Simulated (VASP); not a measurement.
# RbOs2O6 (Fd-3m) in VASP: single point with r2SCAN

Aim: the single point of RbOs2O6 with r2SCAN.

Program: VASP 6.6.1. These are calculated values, not measurements. Logs are shortened: lines on timing, memory, paths and dates and some standing lists are left out, and cuts for length are marked.

**1. The cell of the first run**

The structure is cubic, space group Fd-3m (No. 227). The conventional cell has a = 10.114 Å, b = 10.114 Å, c = 10.114 Å, α = 90.00°, β = 90.00°, γ = 90.00°. Within 4.2 Å of Rb (site symmetry -43m) lie 18 O at 3.14 to 3.63 Å and 12 Os at 4.19 Å. Within 2.5 Å of Os (site symmetry -3m) lie 6 O at 1.90 Å. Within 2.5 Å of O (site symmetry 2mm) lie 2 Os at 1.90 Å.

**2. Single point, r2SCAN**

POSCAR

```
RbOs2O6
1.0
    0.0000000000      5.0571423631      5.0571423631
    5.0571423631      0.0000000000      5.0571423631
    5.0571423631      5.0571423631      0.0000000000
Rb Os O
2 4 12
Direct
    0.0000000000      0.0000000000      0.0000000000
    0.2500000000      0.2500000000      0.2500000000
    0.6250000000      0.6250000000      0.6250000000
    0.1250000000      0.6250000000      0.6250000000
    0.6250000000      0.6250000000      0.1250000000
    0.6250000000      0.1250000000      0.6250000000
    0.5602027593      0.9397972407      0.9397972407
    0.6897972407      0.3102027593      0.6897972407
    0.9397972407      0.5602027593      0.5602027593
    0.3102027593      0.6897972407      0.3102027593
    0.9397972407      0.5602027593      0.9397972407
    0.6897972407      0.6897972407      0.3102027593
    0.5602027593      0.9397972407      0.5602027593
    0.3102027593      0.3102027593      0.6897972407
    0.6897972407      0.3102027593      0.3102027593
    0.9397972407      0.9397972407      0.5602027593
    0.3102027593      0.6897972407      0.6897972407
    0.5602027593      0.5602027593      0.9397972407
```

INCAR.step1

```
SYSTEM = RbOs2O6
ALGO = Normal
EDIFF = 1E-4
ENCUT = 520
GGA = PE
ISMEAR = 0
LASPH = .True.
LCHARG = .False.
LREAL = Auto
LWAVE = .True.
NBANDS = 76
NELM = 100
PREC = Accurate
SIGMA = 0.05
```

INCAR.step2

```
SYSTEM = RbOs2O6
ALGO = Normal
EDIFF = 1E-6
ENCUT = 520
ISIF = 2
ISMEAR = 0
ISTART = 1
LASPH = .True.
LCHARG = .False.
LMIXTAU = .True.
LREAL = Auto
LWAVE = .False.
METAGGA = R2SCAN
NBANDS = 76
NELM = 100
PREC = Accurate
SIGMA = 0.05
```

KPOINTS

```
k-points
0
Gamma
  6 6 6
  0 0 0
```

Potentials or basis: VASP PAW PBE potentials, release 64 (Rb_sv, Os, O).

Launch:

```bash
$ cat potpaw_PBE.64/Rb_sv/POTCAR potpaw_PBE.64/Os/POTCAR potpaw_PBE.64/O/POTCAR > POTCAR
$ cp INCAR.step1 INCAR
$ mpirun -np 1 vasp_std > vasp.out
$ cp INCAR.step2 INCAR
$ mpirun -np 1 vasp_std > vasp.out
```

OUTCAR:

```text
SYSTEM = RbOs2O6
   EDIFF = 1E-6
   ENCUT = 520
   ISIF = 2
   ISMEAR = 0
   ISTART = 1
   LASPH = .True.
   LREAL = Auto
   METAGGA = R2SCAN
   NELM = 100
   PREC = Accurate

 ion  position               nearest neighbor table
   1  0.000  0.000  0.000-   8 3.14  10 3.14  12 3.14  14 3.14  15 3.14  17 3.14   7 3.63  11 3.63
                            16 3.63   9 3.63  13 3.63  18 3.63   9 3.63  13 3.63  18 3.63   7 3.63
   2  0.250  0.250  0.250-   7 3.14   9 3.14  11 3.14  13 3.14  16 3.14  18 3.14  14 3.63  10 3.63
                            15 3.63   8 3.63  12 3.63  17 3.63   8 3.63  12 3.63  17 3.63  15 3.63
   3  0.625  0.625  0.625-   8 1.90   9 1.90  12 1.90  13 1.90  17 1.90  18 1.90   2 4.19   2 4.19
                             2 4.19   1 4.19   1 4.19   1 4.19
   4  0.125  0.625  0.625-   9 1.90  17 1.90  11 1.90  14 1.90  16 1.90  10 1.90   2 4.19   2 4.19
                             1 4.19   1 4.19   1 4.19   2 4.19
   5  0.625  0.625  0.125-  12 1.90  18 1.90  11 1.90   7 1.90  15 1.90  10 1.90   2 4.19   2 4.19
                             1 4.19   1 4.19   1 4.19   2 4.19
   6  0.625  0.125  0.625-   8 1.90  13 1.90   7 1.90  14 1.90  15 1.90  16 1.90   2 4.19   2 4.19
                             1 4.19   1 4.19   1 4.19   2 4.19
   7  0.560  0.940  0.940-   5 1.90   6 1.90   2 3.14   1 3.63   1 3.63
   8  0.690  0.310  0.690-   6 1.90   3 1.90   1 3.14   2 3.63   2 3.63
   9  0.940  0.560  0.560-   4 1.90   3 1.90   2 3.14   1 3.63   1 3.63
  10  0.310  0.690  0.310-   4 1.90   5 1.90   1 3.14   2 3.63   2 3.63
  11  0.940  0.560  0.940-   4 1.90   5 1.90   2 3.14   1 3.63   1 3.63
  12  0.690  0.690  0.310-   5 1.90   3 1.90   1 3.14   2 3.63   2 3.63
  13  0.560  0.940  0.560-   6 1.90   3 1.90   2 3.14   1 3.63   1 3.63
  14  0.310  0.310  0.690-   4 1.90   6 1.90   1 3.14   2 3.63   2 3.63
  15  0.690  0.310  0.310-   5 1.90   6 1.90   1 3.14   2 3.63   2 3.63
  16  0.940  0.940  0.560-   4 1.90   6 1.90   2 3.14   1 3.63   1 3.63
  17  0.310  0.690  0.690-   4 1.90   3 1.90   1 3.14   2 3.63   2 3.63
  18  0.560  0.560  0.940-   5 1.90   3 1.90   2 3.14   1 3.63   1 3.63

  LATTYP: Found a face centered cubic cell.
 ALAT       =    10.1142847262

  Lattice vectors:

 A1 = (   0.0000000000,   5.0571423631,   5.0571423631)
 A2 = (   5.0571423631,   0.0000000000,   5.0571423631)
 A3 = (   5.0571423631,   5.0571423631,   0.0000000000)

Analysis of symmetry for initial positions (statically):
=====================================================================
 Subroutine PRICEL returns:
 Original cell was already a primitive cell.

 Routine SETGRP: Setting up the symmetry group for a
 face centered cubic supercell.

 Subroutine GETGRP returns: Found 48 space group operations
 (whereof 24 operations were pure point group operations)
 out of a pool of 48 trial point group operations.

The static configuration has the point symmetry T_d .
 The point group associated with its full space group is O_h .

Analysis of symmetry for dynamics (positions and initial velocities):
=====================================================================
 Subroutine PRICEL returns:
 Original cell was already a primitive cell.

 Routine SETGRP: Setting up the symmetry group for a
 face centered cubic supercell.

 Subroutine GETGRP returns: Found 48 space group operations
 (whereof 24 operations were pure point group operations)
 out of a pool of 48 trial point group operations.

The dynamic configuration has the point symmetry T_d .
 The point group associated with its full space group is O_h .

 Subroutine INISYM returns: Found 48 space group operations
 (whereof 24 operations are pure point group operations),
 and found     1 'primitive' translations

----------------------------------------------------------------------------------------

                                     Primitive cell

  volume of cell :     258.6697

  direct lattice vectors                    reciprocal lattice vectors
     0.000000000  5.057142363  5.057142363    -0.098870066  0.098870066  0.098870066
     5.057142363  0.000000000  5.057142363     0.098870066 -0.098870066  0.098870066
     5.057142363  5.057142363  0.000000000     0.098870066  0.098870066 -0.098870066

  length of vectors
     7.151879317  7.151879317  7.151879317     0.171247978  0.171247978  0.171247978

  position of ions in fractional coordinates (direct lattice)
     0.000000000  0.000000000  0.000000000
     0.250000000  0.250000000  0.250000000
     0.625000000  0.625000000  0.625000000
     0.125000000  0.625000000  0.625000000
     0.625000000  0.625000000  0.125000000
     0.625000000  0.125000000  0.625000000
[... 10 lines left out ...]
     0.310202759  0.689797241  0.689797241
     0.560202759  0.560202759  0.939797241

  ion indices of the primitive-cell ions
   primitive index   ion index
                 1           1
                 2           2
                 3           3
                 4           4
                 5           5
                 6           6
[... 10 lines left out ...]
                17          17
                18          18

----------------------------------------------------------------------------------------

 KPOINTS: k-points

Automatic generation of k-mesh.
 Grid dimensions read from file:
 generate k-points for:    6    6    6

 Generating k-lattice:

  Cartesian coordinates                     Fractional coordinates (reciprocal lattice)
    -0.016478344  0.016478344  0.016478344     0.166666667  0.000000000  0.000000000
     0.016478344 -0.016478344  0.016478344     0.000000000  0.166666667  0.000000000
     0.016478344  0.016478344 -0.016478344     0.000000000  0.000000000  0.166666667

  Length of vectors
     0.028541330  0.028541330  0.028541330

  Shift w.r.t. Gamma in fractional coordinates (k-lattice)
     0.000000000  0.000000000  0.000000000

 Subroutine IBZKPT returns following result:
 ===========================================

 Found     16 irreducible k-points:

 Following reciprocal coordinates:
            Coordinates               Weight
  0.000000  0.000000  0.000000      1.000000
  0.166667  0.000000  0.000000      8.000000
  0.333333  0.000000  0.000000      8.000000
  0.500000  0.000000  0.000000      4.000000
  0.166667  0.166667  0.000000      6.000000
  0.333333  0.166667  0.000000     24.000000
[... 8 lines left out ...]
 -0.333333  0.333333  0.166667     24.000000
 -0.333333  0.500000  0.166667     12.000000
   k-points           NKPTS =     16   k-points in BZ     NKDIM =     16   number of bands    NBANDS=     76
   number of dos      NEDOS =    301   number of ions     NIONS =     18
   total plane-waves  NPLWV = 157464
   dimension x,y,z NGX =    54 NGY =   54 NGZ =   54
   dimension x,y,z NGXF=   108 NGYF=  108 NGZF=  108
   ions per type =               2   4  12
   NGX,Y,Z   is equivalent  to a cutoff of  12.55, 12.55, 12.55 a.u.
   NGXF,Y,Z  is equivalent  to a cutoff of  25.10, 25.10, 25.10 a.u.
 SYSTEM =  RbOs2O6
   PREC   = accura    normal or accurate (medium, high low for compatibility)
   ISTART =      1    job   : 0-new  1-cont  2-samecut
   ICHARG =      0    charge: 1-file 2-atom 10-const
   ISPIN  =      1    spin polarized calculation?
   LNONCOLLINEAR =      F non collinear calculations
   LSORBIT =      F    spin-orbit coupling
   LASPH  =      T    aspherical Exc in radial PAW
   ENCUT  =  520.0 eV  38.22 Ry    6.18 a.u.  13.30 13.30 13.30*2*pi/ulx,y,z
   NELM   =    100;   NELMIN=  2; NELMDL=  0     # of ELM steps
   EDIFF  = 0.1E-05   stopping-criterion for ELM
   LREAL  =      T    real-space projection
   EDIFFG = 0.1E-04   stopping-criterion for IOM
   NSW    =      0    number of steps for IOM
   IBRION =     -1    ionic relax: 0-MD 1-quasi-New 2-CG
   NFREE  =      0    steps in history (QN), initial steepest desc. (CG)
   ISIF   =      2    stress and relaxation
   ISYM   =      2    0-nonsym 1-usesym 2-fastsym
   POTIM  = 0.5000    time-step for ionic-motion
   TEBEG  =    0.0;   TEEND  =   0.0 temperature during run
   PSTRESS=    0.0 pullay stress
   NELECT =     122.0000    total number of electrons
   NUPDOWN=      -1.0000    fix difference up-down
   EMIN   =  10.00;   EMAX   =-10.00  energy-range for DOS
   EFERMI =   0.00;   METHOD = LEGACY
   ISMEAR =     0;   SIGMA  =   0.05  broadening in eV -4-tet -1-fermi 0-gaus
   EFERMI_NEDOS =   21; number of points for ismear=-14 and -15
   IALGO  =     38    algorithm
   IMIX   =      4    mixing-type and parameters
     AMIX     =   0.40;   BMIX     =  1.00
     AMIX_MAG =   1.60;   BMIX_MAG =  1.00
  volume/ion in A,a.u.               =      14.37        96.98
  Fermi-wavevector in a.u.,A,eV,Ry     =   1.274323  2.408122 22.094496  1.623900
  Thomas-Fermi vector in A             =   2.407098
   LORBIT       =      0    0 simple, 1 ext, 2 COOP (PROOUT), +10 PAW based schemes
   METAGGA = R2SCAN    functional components
   LHFCALC =     F    Hartree Fock is set to
   AEXX    =    0.0000 exact exchange contribution
   IVDW    =     0    specifies the selected vdW correction
   LEPSILON=     F    determine dielectric tensor
   LRPA    =     F    only Hartree local field effects (RPA)
 non-spin polarized calculation
 Gauss-broadening in eV      SIGMA  =   0.05
  energy-cutoff  :      520.00
  volume of cell :      258.67
 maximum number of plane-waves:      6999
 NGX is ok and might be reduce to    54
   NGX = 27   NGY = 27   NGZ = 27

 number of electron     121.9999956 magnetization

 Free energy of the ion-electron system (eV)
  ---------------------------------------------------
  ext. energy  EPLUGINS =         0.00000000
  ---------------------------------------------------
  free energy    TOTEN  =      -333.99946570 eV

  energy without entropy =     -333.98961353  energy(sigma->0) =     -333.99453961

 E-fermi :   2.4461     XC(G=0): -10.5551

 val. band max:        2.4436214633   @ k =   0.5000   0.3333   0.0000
 cond. band min:       2.5271101395   @ k =   0.3333   0.0000   0.0000
 fundamental gap:      0.0834886762
 Fermi energy:         2.4461024732

 k-point     1 :       0.0000    0.0000    0.0000
  band No.  band energies     occupation
      1     -24.6390      2.00000
      2     -24.6188      2.00000
      3     -18.8498      2.00000
      4     -18.1634      2.00000
      5     -18.1634      2.00000
      6     -18.1634      2.00000
[... 65 lines left out ...]
     72       7.1891      0.00000
     73       7.1891      0.00000

 k-point     2 :       0.1667    0.0000    0.0000
  band No.  band energies     occupation
      1     -24.6379      2.00000
      2     -24.6197      2.00000
      3     -18.8005      2.00000
      4     -18.1428      2.00000
      5     -18.1336      2.00000
      6     -18.1336      2.00000
[... 65 lines left out ...]
     72       7.2480      0.00000
     73       7.2480      0.00000

 k-point     3 :       0.3333    0.0000    0.0000
  band No.  band energies     occupation
      1     -24.6353      2.00000
      2     -24.6221      2.00000
      3     -18.6961      2.00000
      4     -18.0801      2.00000
      5     -18.0801      2.00000
      6     -18.0657      2.00000
[... 977 lines left out ...]
     72       7.6124      0.00000
     73       8.1520      0.00000

 k-point    16 :      -0.3333    0.5000    0.1667
  band No.  band energies     occupation
      1     -24.6285      2.00000
      2     -24.6285      2.00000
      3     -18.3726      2.00000
      4     -18.3726      2.00000
      5     -17.8613      2.00000
      6     -17.8613      2.00000
[... 65 lines left out ...]
     72       7.4016      0.00000
     73       8.5576      0.00000
 [bands above 73 left out]

------------------------ aborting loop because EDIFF is reached ----------------------------------------

  FORCE on cell =-STRESS in cart. coord.  units (eV):
  Direction    XX          YY          ZZ          XY          YZ          ZX
  --------------------------------------------------------------------------------------
  -------------------------------------------------------------------------------------
  Total        4.4602493      4.4602493      4.4602493      0.0000000      0.0000000      0.0000000
  in kB       27.6263925     27.6263925     27.6263925      0.0000000      0.0000000      0.0000000
  external PRESSURE =      27.6263925 kB  Pullay stress =       0.0000000 kB

 VOLUME and BASIS-vectors are now :
 -----------------------------------------------------------------------------
  energy-cutoff  :      520.00
  volume of cell :      258.67
      direct lattice vectors                 reciprocal lattice vectors
     0.000000000  5.057142363  5.057142363    -0.098870066  0.098870066  0.098870066
     5.057142363  0.000000000  5.057142363     0.098870066 -0.098870066  0.098870066
     5.057142363  5.057142363  0.000000000     0.098870066  0.098870066 -0.098870066

 POSITION                                       TOTAL-FORCE (eV/Angst)
 -----------------------------------------------------------------------------------
      0.00000      0.00000      0.00000         0.000000      0.000000      0.000000
      2.52857      2.52857      2.52857         0.000000      0.000000      0.000000
      6.32143      6.32143      6.32143         0.000000      0.000000      0.000000
      6.32143      3.79286      3.79286         0.000000      0.000000      0.000000
      3.79286      3.79286      6.32143         0.000000      0.000000      0.000000
      3.79286      6.32143      3.79286         0.000000      0.000000      0.000000
[... 10 lines left out ...]
      6.97681      5.05714      5.05714         0.226226      0.000000      0.000000
      7.58571      7.58571      5.66605         0.000000      0.000000     -0.226226
 -----------------------------------------------------------------------------------
    total drift:                               -0.000000     -0.000000      0.000000

  FREE ENERGIE OF THE ION-ELECTRON SYSTEM (eV)
  ---------------------------------------------------
  free  energy   TOTEN  =      -333.9994656961 eV

  energy  without entropy=     -333.9896135325  energy(sigma->0) =     -333.99453961
```

It took 26 min on 1 thread of Intel Xeon Platinum 8488C (Sapphire Rapids), shared host; peak memory 0.55 GiB.

Results:

```
Free energy            : -333.9995 eV
Pressure               : 2.8 GPa
Largest force          : 0.226 eV/Å
Band gap on the k mesh : zero (bands 61 and 62 overlap by 0.54 eV)
```

Forces in eV/Å, atoms in the order of the input:
```
Rb   0.000  0.000  0.000
Rb   0.000  0.000  0.000
Os   0.000  0.000  0.000
Os   0.000  0.000  0.000
Os   0.000  0.000  0.000
Os   0.000  0.000  0.000
O    0.226  0.000  0.000
O    0.000  0.226  0.000
O   -0.226  0.000  0.000
O    0.000 -0.226  0.000
O    0.000  0.226  0.000
O    0.000  0.000  0.226
O    0.000 -0.226  0.000
O    0.000  0.000 -0.226
O   -0.226  0.000  0.000
O    0.000  0.000  0.226
O    0.226  0.000  0.000
O    0.000  0.000 -0.226
```

Caveat: the PAW data sets were made with another functional, which shifts forces and pressure a little; spin-orbit coupling is left out, which moves the levels of the heavy elements.

The gap in the log of VASP goes by the Fermi energy; the results here count the filled bands.